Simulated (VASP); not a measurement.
# AlN: G0W0 on PBE, by tags set and frequency points

AlN, P6_3mc (no. 186), 4 atoms in the cell. PBE, GW; PAW potentials Al_GW, N_GW (PBE set).

| Tags set | Frequency points | Quasiparticle gap on the mesh (eV) | Gap of the starting point on the mesh (eV) | Quasiparticle gap at the zone centre (eV) | Starting gap at the zone centre (eV) | Correction of the gap between the band edges on the mesh (eV) |
|---|---|---|---|---|---|---|
| NOMEGA = 48, OMEGAMAX left out | 48 | 5.76 | 4.20 | 5.76 | 4.20 | 1.56 |
| NOMEGA = 48, OMEGAMAX = 30 | 48 | 5.77 | 4.20 | 5.77 | 4.20 | 1.57 |
| NOMEGA = 96, OMEGAMAX left out | 96 | 5.75 | 4.20 | 5.75 | 4.20 | 1.54 |
| NOMEGA = 96, OMEGAMAX = 30 | 96 | 5.75 | 4.20 | 5.75 | 4.20 | 1.55 |
| NOMEGA = 96, OMEGAMAX = 20 | 96 | 5.75 | 4.20 | 5.75 | 4.20 | 1.55 |
| NOMEGA = 96, OMEGAMAX = 60 | 96 | 5.77 | 4.20 | 5.77 | 4.20 | 1.57 |
| NOMEGA = 200, OMEGAMAX left out | 200 | 5.78 | 4.20 | 5.78 | 4.20 | 1.58 |
| NOMEGA = 200, OMEGAMAX = 30 | 200 | 5.75 | 4.20 | 5.75 | 4.20 | 1.54 |

Limits: the gaps are those between levels on the 3 × 3 × 2 mesh, and the dielectric constant is that of this mesh, not the crystal's own; the mesh is coarse, so gaps may be off by 0.1 eV or more.

## Input of the first row

INCAR.step1:
```
ALGO = Normal
EDIFF = 1E-8
ENCUT = 500
GGA = PE
ISMEAR = 0
KPAR = 2
LASPH = True
LCHARG = False
LREAL = False
LWAVE = True
NELM = 150
PREC = Accurate
SIGMA = 0.05
```

INCAR.step2, as INCAR.step1 but for:
```
- ALGO = Normal
- NELM = 150
+ ALGO = Exact
+ ISTART = 1
+ LOPTICS = True
+ NBANDS = 200
+ NELM = 1
```

INCAR.step3:
```
ALGO = EVGW0
ENCUT = 500
ENCUTGW = 160
GGA = PE
ISMEAR = 0
ISTART = 1
KPAR = 2
LASPH = True
LCHARG = False
LREAL = False
LWAVE = False
NBANDS = 200
NBANDSGW = 12
NELMGW = 1
NOMEGA = 48
PREC = Accurate
PRECFOCK = Fast
SIGMA = 0.05
```

KPOINTS:
```
k-points
0
Gamma
  3 3 2
```

POSCAR:
```
AlN
1.0
    3.1130000000      0.0000000000      0.0000000000
   -1.5565000000      2.6959370820      0.0000000000
    0.0000000000      0.0000000000      4.9810000000
Al N
2 2
Direct
    0.6666666667      0.3333333333      0.5000000000
    0.3333333333      0.6666666667      0.0000000000
    0.6666666667      0.3333333333      0.8800000000
    0.3333333333      0.6666666667      0.3800000000
```

Commands (each step's output is kept before the next begins):
```
cat potpaw_PBE.64/Al_GW/POTCAR potpaw_PBE.64/N_GW/POTCAR > POTCAR
cp INCAR.step1 INCAR
mpirun -np 4 vasp_std > vasp.out
cp INCAR.step2 INCAR
mpirun -np 4 vasp_std > vasp.out
cp INCAR.step3 INCAR
mpirun -np 4 vasp_std > vasp.out
```

Changes of the last row against the first:
```
(step 3)
- NOMEGA = 48
+ NOMEGA = 200
+ OMEGAMAX = 30
```

VASP 6.6.1 took 28 s on 4 cores (Intel Xeon Platinum 8259CL @ 2.50GHz (Skylake/Cascade Lake)), a shared host.
